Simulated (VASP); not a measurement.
## Cs3Bi (database structure): one PBE single-point calculation in two programs

```
CELL_PARAMETERS angstrom
0.00000 4.68049 4.68049
4.68049 0.00000 4.68049
4.68049 4.68049 0.00000
ATOMIC_POSITIONS crystal
Cs 0.25000 0.25000 0.25000
Cs 0.75000 0.75000 0.75000
Cs 0.50000 0.50000 0.50000
Bi 0.00000 0.00000 0.00000
```

The two codes use different PAW datasets and cutoffs. VASP's cell holds 42 valence electrons and the unnamed code's 42. The unnamed code's stress includes a Pulay correction; VASP's doesn't.

Cutoffs: 520 eV in VASP, 420 eV in the unnamed code. k meshes: 6×6×6 and 6×6×6.

```
                              VASP  unnamed
gap between bands v and c  0.32 eV  0.33 eV
         least direct gap  0.70 eV  0.71 eV
                 pressure  0.5 GPa  0.4 GPa
```

Band v is the last that the valence electrons fill when counted band by band, and c is the next. Levels in eV from the top of v, the unnamed code:

```json
{"point": "Γ", "v−1": "-0.38", "v": "-0.38", "c": "0.33", "c+1": "1.18"}
{"point": "X", "v−1": "0.00", "v": "0.00", "c": "1.13", "c+1": "1.36"}
{"point": "K", "v−1": "-0.34", "v": "-0.20", "c": "1.50", "c+1": "1.67"}
{"point": "L", "v−1": "-0.44", "v": "-0.44", "c": "2.24", "c+1": "2.53"}
{"point": "W", "v−1": "-0.53", "v": "-0.18", "c": "1.54", "c+1": "2.08"}
```

VASP:

```csv
point,v−1,v,c,c+1
Γ,-0.38,-0.38,0.32,1.17
X,0.00,0.00,1.12,1.35
K,-0.35,-0.20,1.50,1.67
L,-0.45,-0.45,2.24,2.52
W,-0.53,-0.19,1.54,2.08
```

The PBE single point behind this (4 atoms in its input) took 2.4 min of wall time on one MPI rank of Intel Xeon Platinum 8488C. Launch command: `mpirun -np 1 vasp_std`. The host was shared with other jobs.
